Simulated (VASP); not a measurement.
# HfRu (Pm-3m) in VASP: notebook

HfRu is run at these levels: r2SCAN; tasks: single point.

Everything below comes from runs of VASP 6.6.1. Logs are shortened: lines on timing, memory, paths and dates and some standing lists are left out, and cuts for length are marked.

## (1) The cell of the first run

It takes space group Pm-3m (No. 221, cubic). The conventional cell has a = 3.164 Å, b = 3.164 Å, c = 3.164 Å, α = 90.00°, β = 90.00°, γ = 90.00°. Within 3.6 Å of Hf (site symmetry m-3m) lie 8 Ru at 2.74 Å and 6 Hf at 3.16 Å. Ru (site symmetry m-3m) has 8 Hf at 2.74 Å and 6 Ru at 3.16 Å within 3.6 Å.

## (2) Single point, r2SCAN

POSCAR

```
HfRu
1.0
    3.1639217600      0.0000000000      0.0000000000
    0.0000000000      3.1639217600      0.0000000000
    0.0000000000      0.0000000000      3.1639217600
Hf Ru
1 1
Direct
    0.0000000000      0.0000000000      0.0000000000
    0.5000000000      0.5000000000      0.5000000000
```

INCAR.step1

```
  ALGO = Normal
  EDIFF = 1E-4
  ENCUT = 520
  GGA = PE
  ISMEAR = -1
  LASPH = True
  LCHARG = False
  LREAL = False
  LWAVE = True
  NBANDS = 19
  NELM = 80
  PREC = Accurate
  SIGMA = 0.1
```

INCAR.step2

```
  ALGO = Normal
  EDIFF = 1E-6
  ENCUT = 520
  ISIF = 2
  ISMEAR = -1
  ISTART = 1
  LASPH = True
  LCHARG = True
  LELF = True
  LMIXTAU = True
  LREAL = False
  LVHAR = True
  LWAVE = False
  METAGGA = R2SCAN
  NBANDS = 19
  NELM = 80
  PREC = Accurate
  SIGMA = 0.1
```

KPOINTS

```
k-points
0
Gamma
  10 10 10
```

Potentials or basis: VASP PAW PBE potentials, release 64 (Hf_pv, Ru_pv).

The run is started by

```
$ cat potpaw_PBE.64/Hf_pv/POTCAR potpaw_PBE.64/Ru_pv/POTCAR > POTCAR
$ cp INCAR.step1 INCAR
$ mpirun -np 1 vasp_std > vasp.out
$ cp INCAR.step2 INCAR
$ mpirun -np 1 vasp_std > vasp.out
```

OUTCAR:

```text
EDIFF = 1E-6
   ENCUT = 520
   ISIF = 2
   ISMEAR = -1
   ISTART = 1
   LASPH = True
   LREAL = False
   METAGGA = R2SCAN
   NELM = 80
   PREC = Accurate

 ion  position               nearest neighbor table
   1  0.000  0.000  0.000-   2 2.74   2 2.74   2 2.74   2 2.74   2 2.74   2 2.74   2 2.74   2 2.74

   2  0.500  0.500  0.500-   1 2.74   1 2.74   1 2.74   1 2.74   1 2.74   1 2.74   1 2.74   1 2.74

  LATTYP: Found a simple cubic cell.
 ALAT       =     3.1639217600

  Lattice vectors:

 A1 = (   3.1639217600,   0.0000000000,   0.0000000000)
 A2 = (   0.0000000000,   3.1639217600,   0.0000000000)
 A3 = (   0.0000000000,   0.0000000000,   3.1639217600)

Analysis of symmetry for initial positions (statically):
=====================================================================
 Subroutine PRICEL returns:
 Original cell was already a primitive cell.

 Routine SETGRP: Setting up the symmetry group for a
 simple cubic supercell.

 Subroutine GETGRP returns: Found 48 space group operations
 (whereof 48 operations were pure point group operations)
 out of a pool of 48 trial point group operations.

The static configuration has the point symmetry O_h .

Analysis of symmetry for dynamics (positions and initial velocities):
=====================================================================
 Subroutine PRICEL returns:
 Original cell was already a primitive cell.

 Routine SETGRP: Setting up the symmetry group for a
 simple cubic supercell.

 Subroutine GETGRP returns: Found 48 space group operations
 (whereof 48 operations were pure point group operations)
 out of a pool of 48 trial point group operations.

The dynamic configuration has the point symmetry O_h .

 Subroutine INISYM returns: Found 48 space group operations
 (whereof 48 operations are pure point group operations),
 and found     1 'primitive' translations

----------------------------------------------------------------------------------------

                                     Primitive cell

  volume of cell :      31.6721

  direct lattice vectors                    reciprocal lattice vectors
     3.163921760  0.000000000  0.000000000     0.316063441  0.000000000  0.000000000
     0.000000000  3.163921760  0.000000000     0.000000000  0.316063441  0.000000000
     0.000000000  0.000000000  3.163921760     0.000000000  0.000000000  0.316063441

  length of vectors
     3.163921760  3.163921760  3.163921760     0.316063441  0.316063441  0.316063441

  position of ions in fractional coordinates (direct lattice)
     0.000000000  0.000000000  0.000000000
     0.500000000  0.500000000  0.500000000

  ion indices of the primitive-cell ions
   primitive index   ion index
                 1           1
                 2           2

----------------------------------------------------------------------------------------

 KPOINTS: k-points

Automatic generation of k-mesh.
 Grid dimensions read from file:
 generate k-points for:   10   10   10

 Generating k-lattice:

  Cartesian coordinates                     Fractional coordinates (reciprocal lattice)
     0.031606344  0.000000000  0.000000000     0.100000000  0.000000000  0.000000000
     0.000000000  0.031606344  0.000000000     0.000000000  0.100000000  0.000000000
     0.000000000  0.000000000  0.031606344     0.000000000  0.000000000  0.100000000

  Length of vectors
     0.031606344  0.031606344  0.031606344

  Shift w.r.t. Gamma in fractional coordinates (k-lattice)
     0.000000000  0.000000000  0.000000000

 Subroutine IBZKPT returns following result:
 ===========================================

 Found     56 irreducible k-points:

 Following reciprocal coordinates:
            Coordinates               Weight
  0.000000  0.000000  0.000000      1.000000
  0.100000  0.000000  0.000000      6.000000
  0.200000  0.000000  0.000000      6.000000
  0.300000  0.000000  0.000000      6.000000
  0.400000  0.000000  0.000000      6.000000
  0.500000  0.000000  0.000000      3.000000
[... 16 lines left out ...]
  0.200000  0.100000  0.100000     24.000000
  0.300000  0.100000  0.100000     24.000000
 [... further k-points ...]
   k-points           NKPTS =     56   k-points in BZ     NKDIM =     56   number of bands    NBANDS=     19
   number of dos      NEDOS =    301   number of ions     NIONS =      2
   total plane-waves  NPLWV =  13824
   dimension x,y,z NGX =    24 NGY =   24 NGZ =   24
   dimension x,y,z NGXF=    48 NGYF=   48 NGZF=   48
   ions per type =               1   1
   NGX,Y,Z   is equivalent  to a cutoff of  12.61, 12.61, 12.61 a.u.
   NGXF,Y,Z  is equivalent  to a cutoff of  25.22, 25.22, 25.22 a.u.
 SYSTEM =  unknown system
   PREC   = accura    normal or accurate (medium, high low for compatibility)
   ISTART =      1    job   : 0-new  1-cont  2-samecut
   ICHARG =      0    charge: 1-file 2-atom 10-const
   ISPIN  =      1    spin polarized calculation?
   LNONCOLLINEAR =      F non collinear calculations
   LSORBIT =      F    spin-orbit coupling
   LASPH  =      T    aspherical Exc in radial PAW
   ENCUT  =  520.0 eV  38.22 Ry    6.18 a.u.   5.88  5.88  5.88*2*pi/ulx,y,z
   NELM   =     80;   NELMIN=  2; NELMDL=  0     # of ELM steps
   EDIFF  = 0.1E-05   stopping-criterion for ELM
   LREAL  =      F    real-space projection
   EDIFFG = 0.1E-04   stopping-criterion for IOM
   NSW    =      0    number of steps for IOM
   IBRION =     -1    ionic relax: 0-MD 1-quasi-New 2-CG
   NFREE  =      0    steps in history (QN), initial steepest desc. (CG)
   ISIF   =      2    stress and relaxation
   ISYM   =      2    0-nonsym 1-usesym 2-fastsym
   POTIM  = 0.5000    time-step for ionic-motion
   TEBEG  =    0.0;   TEEND  =   0.0 temperature during run
   PSTRESS=    0.0 pullay stress
   NELECT =      24.0000    total number of electrons
   NUPDOWN=      -1.0000    fix difference up-down
   EMIN   =  10.00;   EMAX   =-10.00  energy-range for DOS
   EFERMI =   0.00;   METHOD = LEGACY
   ISMEAR =    -1;   SIGMA  =   0.10  broadening in eV -4-tet -1-fermi 0-gaus
   EFERMI_NEDOS =   21; number of points for ismear=-14 and -15
   IALGO  =     38    algorithm
   IMIX   =      4    mixing-type and parameters
     AMIX     =   0.40;   BMIX     =  1.00
     AMIX_MAG =   1.60;   BMIX_MAG =  1.00
  volume/ion in A,a.u.               =      15.84       106.87
  Fermi-wavevector in a.u.,A,eV,Ry     =   1.492518  2.820450 30.308464  2.227609
  Thomas-Fermi vector in A             =   2.605036
   LORBIT       =      0    0 simple, 1 ext, 2 COOP (PROOUT), +10 PAW based schemes
   METAGGA = R2SCAN    functional components
   LHFCALC =     F    Hartree Fock is set to
   AEXX    =    0.0000 exact exchange contribution
   IVDW    =     0    specifies the selected vdW correction
   LEPSILON=     F    determine dielectric tensor
   LRPA    =     F    only Hartree local field effects (RPA)
 non-spin polarized calculation
  energy-cutoff  :      520.00
  volume of cell :       31.67
 maximum number of plane-waves:       876
 NGX is ok and might be reduce to    24
   NGX = 11   NGY = 11   NGZ = 11

 number of electron      23.9999989 magnetization

 Free energy of the ion-electron system (eV)
  ---------------------------------------------------
  ext. energy  EPLUGINS =         0.00000000
  ---------------------------------------------------
  free energy    TOTEN  =       -72.31375487 eV

  energy without entropy =      -72.30165559  energy(sigma->0) =      -72.30770523

 E-fermi :   9.3022     XC(G=0): -14.1843

 val. band max:        9.2282832952   @ k =   0.5000   0.1000   0.1000
 cond. band min:       9.4221518825   @ k =   0.5000   0.5000   0.0000
 fundamental gap:      0.1938685873
 Fermi energy:         9.3021963626

 k-point     1 :       0.0000    0.0000    0.0000
  band No.  band energies     occupation
      1     -34.8545      2.00000
      2     -34.8545      2.00000
      3     -34.8545      2.00000
      4     -22.2275      2.00000
      5     -22.2275      2.00000
      6     -22.2275      2.00000
[... 11 lines left out ...]
     18      18.5646      0.00000
     19      18.5646      0.00000

 k-point     2 :       0.1000    0.0000    0.0000
  band No.  band energies     occupation
      1     -34.8655      2.00000
      2     -34.8527      2.00000
      3     -34.8527      2.00000
      4     -22.2791      2.00000
      5     -22.2268      2.00000
      6     -22.2268      2.00000
[... 11 lines left out ...]
     18      17.9132      0.00000
     19      18.4901      0.00000

 k-point     3 :       0.2000    0.0000    0.0000
  band No.  band energies     occupation
      1     -34.8942      2.00000
      2     -34.8481      2.00000
      3     -34.8481      2.00000
      4     -22.4120      2.00000
      5     -22.2250      2.00000
      6     -22.2250      2.00000
[... 11 lines left out ...]
     18      16.6239      0.00000
     19      18.4900      0.00000

 k-point     4 :       0.3000    0.0000    0.0000
  band No.  band energies     occupation
      1     -34.9295      2.00000
      2     -34.8425      2.00000
      3     -34.8425      2.00000
      4     -22.5722      2.00000
      5     -22.2227      2.00000
      6     -22.2227      2.00000
[... 11 lines left out ...]
     18      15.8258      0.00000
     19      18.4898      0.00000

 k-point     5 :       0.4000    0.0000    0.0000
  band No.  band energies     occupation
      1     -34.9579      2.00000
      2     -34.8379      2.00000
      3     -34.8379      2.00000
      4     -22.6987      2.00000
      5     -22.2209      2.00000
      6     -22.2209      2.00000
[... 11 lines left out ...]
     18      16.0019      0.00000
     19      18.4896      0.00000
[... 334 lines left out ...]
      2     -34.9775      2.00000
      3     -34.8235      2.00000
      4     -22.6179      2.00000
      5     -22.6179      2.00000
      6     -22.1665      2.00000
[... 11 lines left out ...]
     18      16.0827      0.00000
     19      18.4887      0.00000

 k-point    22 :       0.1000    0.1000    0.1000
  band No.  band energies     occupation
      1     -34.8643      2.00000
      2     -34.8643      2.00000
      3     -34.8587      2.00000
      4     -22.2927      2.00000
      5     -22.2663      2.00000
      6     -22.2663      2.00000
[... 11 lines left out ...]
     18      18.4887      0.00000
     19      19.6631      0.00000

 k-point    23 :       0.2000    0.1000    0.1000
  band No.  band energies     occupation
      1     -34.8929      2.00000
      2     -34.8595      2.00000
      3     -34.8571      2.00000
      4     -22.4054      2.00000
      5     -22.2712      2.00000
      6     -22.2648      2.00000
[... 11 lines left out ...]
     18      18.3168      0.00000
     19      18.4924      0.00000

 k-point    24 :       0.3000    0.1000    0.1000
  band No.  band energies     occupation
      1     -34.9294      2.00000
      2     -34.8537      2.00000
      3     -34.8536      2.00000
      4     -22.5573      2.00000
      5     -22.2631      2.00000
      6     -22.2610      2.00000
[... 11 lines left out ...]
     18      17.0380      0.00000
     19      18.4898      0.00000

 [... further k-points ...]

------------------------ aborting loop because EDIFF is reached ----------------------------------------

  FORCE on cell =-STRESS in cart. coord.  units (eV):
  Direction    XX          YY          ZZ          XY          YZ          ZX
  --------------------------------------------------------------------------------------
  -------------------------------------------------------------------------------------
  Total        2.6744478      2.6744478      2.6744478     -0.0000000      0.0000000     -0.0000000
  in kB      135.2905599    135.2905599    135.2905599     -0.0000000      0.0000000     -0.0000000
  external PRESSURE =     135.2905599 kB  Pullay stress =       0.0000000 kB

 VOLUME and BASIS-vectors are now :
 -----------------------------------------------------------------------------
  energy-cutoff  :      520.00
  volume of cell :       31.67
      direct lattice vectors                 reciprocal lattice vectors
     3.163921760  0.000000000  0.000000000     0.316063441  0.000000000  0.000000000
     0.000000000  3.163921760  0.000000000     0.000000000  0.316063441  0.000000000
     0.000000000  0.000000000  3.163921760     0.000000000  0.000000000  0.316063441

 POSITION                                       TOTAL-FORCE (eV/Angst)
 -----------------------------------------------------------------------------------
      0.00000      0.00000      0.00000         0.000000      0.000000      0.000000
      1.58196      1.58196      1.58196         0.000000      0.000000      0.000000
 -----------------------------------------------------------------------------------
    total drift:                                0.000000     -0.000000     -0.000000

  FREE ENERGIE OF THE ION-ELECTRON SYSTEM (eV)
  ---------------------------------------------------
  free  energy   TOTEN  =       -72.3137548662 eV

  energy  without entropy=      -72.3016555914  energy(sigma->0) =      -72.30770523
```

It took 2.5 min on 1 thread of Intel Xeon 8259CL, shared host; peak memory 0.17 GiB.

Results:

| Item | Value |
| --- | --- |
| Free energy | -72.3138 eV |
| Pressure | 13.5 GPa |
| Band gap on the k mesh | zero (bands 12 and 13 overlap by 2.04 eV) |

Levels at points of the mesh, in eV from the Fermi level:
```tsv
k point	band 9	band 10	band 11	band 12	band 13	band 14	band 15	band 16
(0.00, 0.00, 0.00)	-5.65	-1.97	-1.97	-1.97	2.42	2.42	6.31	6.31
(0.50, 0.00, 0.00)	-3.76	-2.17	-2.17	-1.19	-1.10	1.43	1.61	1.61
(0.50, 0.50, 0.00)	-3.70	-3.70	0.12	0.94	1.29	1.29	3.17	6.27
(0.50, 0.50, 0.50)	-3.48	-2.10	-2.10	-2.10	0.21	0.21	7.03	7.03
```

Caveat: the cell stands under pressure; the PAW data sets were made with another functional, which shifts forces and pressure a little; spin-orbit coupling is left out, which moves the levels of the heavy elements.

(Part 1 of 2 ends here.)
